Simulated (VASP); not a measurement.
# NaMgF3 (P4/mmm) in VASP: further runs

Runs on NaMgF3. Level: PBEsol. Tasks: single point.

Everything below comes from runs of VASP 6.6.1. Logs are shortened: lines on timing, memory, paths and dates and some standing lists are left out, and cuts for length are marked.

## (1) The cell of the first run

The structure is tetragonal, space group P4/mmm (No. 123). Conventional cell: a = 3.793 Å, b = 3.793 Å, c = 4.267 Å, α = 90.00°, β = 90.00°, γ = 90.00°. Na (site symmetry 4/mmm) has 12 F at 2.68 to 2.85 Å as nearest neighbours. Mg (site symmetry 4/mmm) is surrounded by 6 F at 1.90 to 2.13 Å. F (site symmetry 4/mmm) is surrounded by 2 Mg at 2.13 Å. Around F (site symmetry mmm) lie 2 Mg at 1.90 Å.

The cell comes from a database or a generator and needn't be the stable form of this composition.

## (2) Single point, PBEsol (strain -0.040 along x and y, +0.080 along z, atoms carried along)

INCAR reads:

```
PREC = Accurate
ENCUT = 520
EDIFF = 1E-6
ISMEAR = 0
SIGMA = 0.05
LREAL = F
LASPH = T
NELM = 100
ALGO = Fast
ISIF = 2
LWAVE = F
LCHARG = T
GGA = PS
LELF = T
LVHAR = T
NBANDS = 23
```

KPOINTS reads:

```
Automatic mesh
0
Gamma
  6 6 6
```

POSCAR reads:

```
NaMgF3
1.0
    3.7928054400      0.0000000000      0.0000000000
    0.0000000000      3.7928054400      0.0000000000
    0.0000000000      0.0000000000      4.2669061200
Na Mg F
1 1 3
Direct
    0.0000000000      0.0000000000      0.0000000000
    0.5000000000      0.5000000000      0.5000000000
    0.5000000000      0.5000000000      0.0000000000
    0.5000000000      0.0000000000      0.5000000000
    0.0000000000      0.5000000000      0.5000000000
```

Potentials or basis: VASP PAW PBE potentials, release 64 (Na_pv, Mg, F).

Started as:

```sh
$ cat potpaw_PBE.64/Na_pv/POTCAR potpaw_PBE.64/Mg/POTCAR potpaw_PBE.64/F/POTCAR > POTCAR
$ mpirun -np 1 vasp_std > vasp.out
```

OUTCAR:

```text
PREC = Accurate
   ENCUT = 520
   EDIFF = 1E-6
   ISMEAR = 0
   LREAL = F
   LASPH = T
   NELM = 100
   ISIF = 2
   GGA = PS

 ion  position               nearest neighbor table
   1  0.000  0.000  0.000-
   2  0.500  0.500  0.500-   4 1.90   5 1.90   4 1.90   5 1.90   3 2.13   3 2.13
   3  0.500  0.500  0.000-   2 2.13   2 2.13
   4  0.500  0.000  0.500-   2 1.90   2 1.90
   5  0.000  0.500  0.500-   2 1.90   2 1.90

  LATTYP: Found a simple tetragonal cell.
 ALAT       =     3.7928054400
 C/A-ratio  =     1.1250000000

  Lattice vectors:

 A1 = (   3.7928054400,   0.0000000000,   0.0000000000)
 A2 = (   0.0000000000,   3.7928054400,   0.0000000000)
 A3 = (   0.0000000000,   0.0000000000,   4.2669061200)

Analysis of symmetry for initial positions (statically):
=====================================================================
 Subroutine PRICEL returns:
 Original cell was already a primitive cell.

 Routine SETGRP: Setting up the symmetry group for a
 simple tetragonal supercell.

 Subroutine GETGRP returns: Found 16 space group operations
 (whereof 16 operations were pure point group operations)
 out of a pool of 16 trial point group operations.

The static configuration has the point symmetry D_4h.

Analysis of symmetry for dynamics (positions and initial velocities):
=====================================================================
 Subroutine PRICEL returns:
 Original cell was already a primitive cell.

 Routine SETGRP: Setting up the symmetry group for a
 simple tetragonal supercell.

 Subroutine GETGRP returns: Found 16 space group operations
 (whereof 16 operations were pure point group operations)
 out of a pool of 16 trial point group operations.

The dynamic configuration has the point symmetry D_4h.

 Subroutine INISYM returns: Found 16 space group operations
 (whereof 16 operations are pure point group operations),
 and found     1 'primitive' translations

----------------------------------------------------------------------------------------

                                     Primitive cell

  volume of cell :      61.3810

  direct lattice vectors                    reciprocal lattice vectors
     3.792805440  0.000000000  0.000000000     0.263657078  0.000000000  0.000000000
     0.000000000  3.792805440  0.000000000     0.000000000  0.263657078  0.000000000
     0.000000000  0.000000000  4.266906120     0.000000000  0.000000000  0.234361847

  length of vectors
     3.792805440  3.792805440  4.266906120     0.263657078  0.263657078  0.234361847

  position of ions in fractional coordinates (direct lattice)
     0.000000000  0.000000000  0.000000000
     0.500000000  0.500000000  0.500000000
     0.500000000  0.500000000  0.000000000
     0.500000000  0.000000000  0.500000000
     0.000000000  0.500000000  0.500000000

  ion indices of the primitive-cell ions
   primitive index   ion index
                 1           1
                 2           2
                 3           3
                 4           4
                 5           5

----------------------------------------------------------------------------------------

 KPOINTS: Automatic mesh

Automatic generation of k-mesh.
 Grid dimensions read from file:
 generate k-points for:    6    6    6

 Generating k-lattice:

  Cartesian coordinates                     Fractional coordinates (reciprocal lattice)
     0.043942846  0.000000000  0.000000000     0.166666667  0.000000000  0.000000000
     0.000000000  0.043942846  0.000000000     0.000000000  0.166666667  0.000000000
     0.000000000  0.000000000  0.039060308     0.000000000  0.000000000  0.166666667

  Length of vectors
     0.043942846  0.043942846  0.039060308

  Shift w.r.t. Gamma in fractional coordinates (k-lattice)
     0.000000000  0.000000000  0.000000000

 Subroutine IBZKPT returns following result:
 ===========================================

 Found     40 irreducible k-points:

 Following reciprocal coordinates:
            Coordinates               Weight
  0.000000  0.000000  0.000000      1.000000
  0.166667  0.000000  0.000000      4.000000
  0.333333  0.000000  0.000000      4.000000
  0.500000  0.000000  0.000000      2.000000
  0.166667  0.166667  0.000000      4.000000
  0.333333  0.166667  0.000000      8.000000
[... 16 lines left out ...]
  0.333333  0.000000  0.333333      8.000000
  0.500000  0.000000  0.333333      4.000000
 [... further k-points ...]
   k-points           NKPTS =     40   k-points in BZ     NKDIM =     40   number of bands    NBANDS=     23
   number of dos      NEDOS =    301   number of ions     NIONS =      5
   total plane-waves  NPLWV =  25088
   dimension x,y,z NGX =    28 NGY =   28 NGZ =   32
   dimension x,y,z NGXF=    56 NGYF=   56 NGZF=   64
   ions per type =               1   1   3
   NGX,Y,Z   is equivalent  to a cutoff of  12.27, 12.27, 12.47 a.u.
   NGXF,Y,Z  is equivalent  to a cutoff of  24.55, 24.55, 24.94 a.u.
 SYSTEM =  unknown system
   PREC   = accura    normal or accurate (medium, high low for compatibility)
   ISTART =      0    job   : 0-new  1-cont  2-samecut
   ICHARG =      2    charge: 1-file 2-atom 10-const
   ISPIN  =      1    spin polarized calculation?
   LNONCOLLINEAR =      F non collinear calculations
   LSORBIT =      F    spin-orbit coupling
   LASPH  =      T    aspherical Exc in radial PAW
   ENCUT  =  520.0 eV  38.22 Ry    6.18 a.u.   7.05  7.05  7.93*2*pi/ulx,y,z
   NELM   =    100;   NELMIN=  2; NELMDL= -5     # of ELM steps
   EDIFF  = 0.1E-05   stopping-criterion for ELM
   LREAL  =      F    real-space projection
   EDIFFG = 0.1E-04   stopping-criterion for IOM
   NSW    =      0    number of steps for IOM
   IBRION =     -1    ionic relax: 0-MD 1-quasi-New 2-CG
   NFREE  =      0    steps in history (QN), initial steepest desc. (CG)
   ISIF   =      2    stress and relaxation
   ISYM   =      2    0-nonsym 1-usesym 2-fastsym
   POTIM  = 0.5000    time-step for ionic-motion
   TEBEG  =    0.0;   TEEND  =   0.0 temperature during run
   PSTRESS=    0.0 pullay stress
   NELECT =      30.0000    total number of electrons
   NUPDOWN=      -1.0000    fix difference up-down
   EMIN   =  10.00;   EMAX   =-10.00  energy-range for DOS
   EFERMI =   0.00;   METHOD = LEGACY
   ISMEAR =     0;   SIGMA  =   0.05  broadening in eV -4-tet -1-fermi 0-gaus
   EFERMI_NEDOS =   21; number of points for ismear=-14 and -15
   IALGO  =     68    algorithm
   IMIX   =      4    mixing-type and parameters
     AMIX     =   0.40;   BMIX     =  1.00
     AMIX_MAG =   1.60;   BMIX_MAG =  1.00
  volume/ion in A,a.u.               =      12.28        82.84
  Fermi-wavevector in a.u.,A,eV,Ry     =   1.289547  2.436890 22.625556  1.662931
  Thomas-Fermi vector in A             =   2.421433
   LORBIT       =      0    0 simple, 1 ext, 2 COOP (PROOUT), +10 PAW based schemes
   GGA     = PS    functional components
   LHFCALC =     F    Hartree Fock is set to
   AEXX    =    0.0000 exact exchange contribution
   IVDW    =     0    specifies the selected vdW correction
   LEPSILON=     F    determine dielectric tensor
   LRPA    =     F    only Hartree local field effects (RPA)
 non-spin polarized calculation
 RMM-DIIS sequential band-by-band and
 Gauss-broadening in eV      SIGMA  =   0.05
  energy-cutoff  :      520.00
  volume of cell :       61.38
 maximum number of plane-waves:      1672
   NGX = 15   NGY = 15   NGZ = 15

 number of electron      29.9999946 magnetization

 Free energy of the ion-electron system (eV)
  ---------------------------------------------------
  ext. energy  EPLUGINS =         0.00000000
  ---------------------------------------------------
  free energy    TOTEN  =       -24.83888331 eV

  energy without entropy =      -24.83888331  energy(sigma->0) =      -24.83888331

 E-fermi :  -1.3458     XC(G=0):  -9.3620

 val. band max:       -1.6094239950   @ k =   0.5000   0.5000   0.5000
 cond. band min:       4.0908373085   @ k =   0.0000   0.0000   0.0000
 fundamental gap:      5.7002613035
 Fermi energy:        -1.3457830283

 k-point     1 :       0.0000    0.0000    0.0000
  band No.  band energies     occupation
      1     -22.0152      2.00000
      2     -21.7879      2.00000
      3     -21.7727      2.00000
      4     -21.7727      2.00000
      5     -21.2388      2.00000
      6     -20.9471      2.00000
[... 15 lines left out ...]
     22      13.9786      0.00000
     23      14.2613      0.00000

 k-point     2 :       0.1667    0.0000    0.0000
  band No.  band energies     occupation
      1     -21.9867      2.00000
      2     -21.7873      2.00000
      3     -21.7721      2.00000
      4     -21.7594      2.00000
      5     -21.2697      2.00000
      6     -20.9382      2.00000
[... 15 lines left out ...]
     22      14.1384      0.00000
     23      14.2218      0.00000

 k-point     3 :       0.3333    0.0000    0.0000
  band No.  band energies     occupation
      1     -21.9546      2.00000
      2     -21.7862      2.00000
      3     -21.7709      2.00000
      4     -21.6741      2.00000
      5     -21.3655      2.00000
      6     -20.9215      2.00000
[... 15 lines left out ...]
     22      13.9337      0.00000
     23      15.0742      0.00000

 k-point     4 :       0.5000    0.0000    0.0000
  band No.  band energies     occupation
      1     -21.9509      2.00000
      2     -21.7857      2.00000
      3     -21.7704      2.00000
      4     -21.5204      2.00000
      5     -21.5120      2.00000
      6     -20.9139      2.00000
[... 15 lines left out ...]
     22      13.8329      0.00000
     23      15.6458      0.00000

 k-point     5 :       0.1667    0.1667    0.0000
  band No.  band energies     occupation
      1     -21.9616      2.00000
      2     -21.7868      2.00000
      3     -21.7858      2.00000
      4     -21.7274      2.00000
      5     -21.2935      2.00000
      6     -20.9376      2.00000
[... 434 lines left out ...]
 k-point    22 :       0.1667    0.0000    0.3333
  band No.  band energies     occupation
      1     -22.0179      2.00000
      2     -21.7945      2.00000
      3     -21.7717      2.00000
      4     -21.6565      2.00000
      5     -21.2704      2.00000
      6     -20.9911      2.00000
[... 15 lines left out ...]
     22      15.1278      0.00000
     23      15.3699      0.00000

 k-point    23 :       0.3333    0.0000    0.3333
  band No.  band energies     occupation
      1     -21.9231      2.00000
      2     -21.8312      2.00000
      3     -21.7705      2.00000
      4     -21.6158      2.00000
      5     -21.3645      2.00000
      6     -20.9554      2.00000
[... 15 lines left out ...]
     22      15.3841      0.00000
     23      15.5017      0.00000

 k-point    24 :       0.5000    0.0000    0.3333
  band No.  band energies     occupation
      1     -21.8791      2.00000
      2     -21.8398      2.00000
      3     -21.7699      2.00000
      4     -21.5580      2.00000
      5     -21.4539      2.00000
      6     -20.9384      2.00000
[... 15 lines left out ...]
     22      15.1416      0.00000
     23      15.7192      0.00000

 [... further k-points ...]
[... 5 lines left out ...]
  --------------------------------------------------------------------------------------
  -------------------------------------------------------------------------------------
  Total        1.0360768      1.0360768     -3.0082063      0.0000000      0.0000000      0.0000000
  in kB       27.0438385     27.0438385    -78.5206667      0.0000000      0.0000000      0.0000000
  external PRESSURE =      -8.1443299 kB  Pullay stress =       0.0000000 kB

 VOLUME and BASIS-vectors are now :
 -----------------------------------------------------------------------------
  energy-cutoff  :      520.00
  volume of cell :       61.38
      direct lattice vectors                 reciprocal lattice vectors
     3.792805440  0.000000000  0.000000000     0.263657078  0.000000000  0.000000000
     0.000000000  3.792805440  0.000000000     0.000000000  0.263657078  0.000000000
     0.000000000  0.000000000  4.266906120     0.000000000  0.000000000  0.234361847

 POSITION                                       TOTAL-FORCE (eV/Angst)
 -----------------------------------------------------------------------------------
      0.00000      0.00000      0.00000         0.000000      0.000000      0.000000
      1.89640      1.89640      2.13345         0.000000      0.000000      0.000000
      1.89640      1.89640      0.00000         0.000000      0.000000      0.000000
      1.89640      0.00000      2.13345         0.000000      0.000000      0.000000
      0.00000      1.89640      2.13345         0.000000      0.000000      0.000000
 -----------------------------------------------------------------------------------
    total drift:                                0.000000      0.000000      0.000000

  FREE ENERGIE OF THE ION-ELECTRON SYSTEM (eV)
  ---------------------------------------------------
  free  energy   TOTEN  =       -24.8388833130 eV

  energy  without entropy=      -24.8388833130  energy(sigma->0) =      -24.83888331
```

Wall time 35 s (1 thread of AMD EPYC 7R13 (Zen 3), shared host); peak memory 0.16 GiB.

Results:

```
Free energy            : -24.8389 eV
Pressure               : -0.8 GPa
Band gap on the k mesh : 5.70 eV, indirect (least direct gap 6.19 eV)
```

Stress tensor (GPa, compression positive):
```
 2.70  0.00  0.00
 0.00  2.70  0.00
 0.00  0.00 -7.85
```

Caveat: the PAW data sets were made with another functional, which shifts forces and pressure a little.

## (3) Single point, PBEsol (strain -0.080 along x and y, -0.080 along z, atoms carried along)

INCAR reads:

```
SYSTEM = NaMgF3
ALGO = Normal ; EDIFF = 1E-7
ENCUT = 520 ; GGA = PS
ISIF = 2 ; ISMEAR = 0
LASPH = .True. ; LCHARG = .False.
LREAL = .False. ; LWAVE = .False.
NBANDS = 23 ; NELM = 60
PREC = Accurate ; SIGMA = 0.05
```

KPOINTS reads:

```
k-points
0
Gamma
  6 6 6
  0 0 0
```

POSCAR, as its differences from that of step 2:

```diff
@@ -2,5 +2,5 @@
 1.0
-    3.7928054400      0.0000000000      0.0000000000
-    0.0000000000      3.7928054400      0.0000000000
-    0.0000000000      0.0000000000      4.2669061200
+    3.6347718800      0.0000000000      0.0000000000
+    0.0000000000      3.6347718800      0.0000000000
+    0.0000000000      0.0000000000      3.6347718800
 Na Mg F
```

Potentials or basis: VASP PAW PBE potentials, release 64 (Na_pv, Mg, F).

Started as:

```sh
$ cat potpaw_PBE.64/Na_pv/POTCAR potpaw_PBE.64/Mg/POTCAR potpaw_PBE.64/F/POTCAR > POTCAR
$ mpirun -np 1 vasp_std > vasp.out
```

It took 15 s on 1 thread of AMD EPYC 7R13 (Zen 3), shared host; peak memory 0.13 GiB.

The run converged. Its results:

- Free energy: -24.2520 eV
- Pressure: 25.6 GPa
- Band gap on the k mesh: 7.06 eV, indirect (least direct gap 7.57 eV)

Levels at points of the mesh, in eV from the valence-band top:
```
           k point  band 13  band 14  band 15  band 16  band 17  band 18
(0.00, 0.00, 0.00)    -0.51    -0.51    -0.51     7.06    14.30    14.30
(0.50, 0.00, 0.00)    -1.26    -0.67    -0.67    10.41    10.87    16.22
(0.50, 0.50, 0.00)    -1.52    -1.45    -0.02    12.19    12.77    12.77
(0.50, 0.50, 0.50)     0.00     0.00     0.00    11.45    14.65    14.65
```

Caveat: so large a pressure means that the cell lies far from this level's equilibrium, or that cutoff or potentials fall short; the potentials were made for another functional, which shifts forces and pressure.

## (4) Single point, PBEsol (strain -0.080 along x and y, +0.080 along z, atoms carried along)

INCAR reads:

```
PREC     = Accurate       # precision mode
ENCUT    = 520            # plane-wave cutoff, eV
EDIFF    = 1E-6           # SCF threshold, eV
ISMEAR   = 0              # smearing method
SIGMA    = 0.05           # smearing width, eV
LREAL    = F              # projectors in reciprocal space
LASPH    = T              # aspherical terms in the spheres
NELM     = 60             # most SCF steps
ALGO     = Normal         # electronic algorithm
ISIF     = 2              # what is computed and relaxed
LWAVE    = F              # write WAVECAR
LCHARG   = T              # write CHGCAR
GGA      = PS             # functional
LELF     = T              # ELF
LVHAR    = T            
NBANDS   = 23             # bands
```

KPOINTS reads:

```
Automatic mesh
0
Gamma
  6 6 6
```

POSCAR, as its differences from that of step 3:

```diff
@@ -4,3 +4,3 @@
     0.0000000000      3.6347718800      0.0000000000
-    0.0000000000      0.0000000000      3.6347718800
+    0.0000000000      0.0000000000      4.2669061200
 Na Mg F
```

Started as:

```sh
$ cat potpaw_PBE.64/Na_pv/POTCAR potpaw_PBE.64/Mg/POTCAR potpaw_PBE.64/F/POTCAR > POTCAR
$ mpirun -np 1 vasp_std > vasp.out
```

It took 30 s on 1 thread of AMD EPYC 7R13 (Zen 3), shared host; peak memory 0.16 GiB.

The run converged. Its results:

```
Free energy            : -24.5689 eV
Pressure               : 8.2 GPa
Band gap on the k mesh : 5.95 eV, indirect (least direct gap 6.56 eV)
```

Stress tensor (GPa, compression positive):
```
15.06  0.00  0.00
 0.00 15.06  0.00
 0.00  0.00 -5.66
```

Levels at points of the mesh, in eV from the valence-band top:
| k point | band 12 | band 13 | band 14 | band 15 | band 16 | band 17 | band 18 | band 19 |
| --- | --- | --- | --- | --- | --- | --- | --- | --- |
| (0.00, 0.00, 0.00) | -0.85 | -0.67 | -0.67 | -0.61 | 5.95 | 13.49 | 13.57 | 14.11 |
| (0.50, 0.00, 0.00) | -1.47 | -1.24 | -0.81 | -0.73 | 9.45 | 9.46 | 13.67 | 15.41 |
| (0.50, 0.50, 0.00) | -1.61 | -1.41 | -1.41 | 0.00 | 11.22 | 11.73 | 11.73 | 13.54 |
| (0.00, 0.00, 0.50) | -1.06 | -1.06 | -0.70 | -0.70 | 8.43 | 9.48 | 14.60 | 15.59 |
| (0.50, 0.00, 0.50) | -1.47 | -1.36 | -1.05 | -0.45 | 10.61 | 10.84 | 11.37 | 13.32 |
| (0.50, 0.50, 0.50) | -1.29 | -0.41 | -0.41 | 0.00 | 10.50 | 12.54 | 13.17 | 13.17 |

Caveat: the PAW data sets were made with another functional, which shifts forces and pressure a little. A k mesh can miss the band edges.

## (5) The runs side by side

| cell | gap on the mesh (eV) | pressure (GPa) |
| --- | --- | --- |
| strain -0.040 along x and y, +0.080 along z, atoms carried along | 5.70 | -0.8 |
| strain -0.080 along x and y, -0.080 along z, atoms carried along | 7.06 | 25.6 |
| strain -0.080 along x and y, +0.080 along z, atoms carried along | 5.95 | 8.2 |

Alike in all rows: task single point; level PBEsol; potentials or basis VASP PAW PBE potentials, release 64 (Na_pv, Mg, F); no spin polarisation; k mesh 6 × 6 × 6; cutoff (eV) 520; smearing gaussian 0.05 eV.

Caveats: the PAW data sets were made with another functional, which shifts forces and pressure a little (some runs); so large a pressure means that the cell lies far from this level's equilibrium, or that cutoff or potentials fall short (some runs); the potentials were made for another functional, which shifts forces and pressure (some runs).

Absolute energies hang on the potentials; compare differences alone.
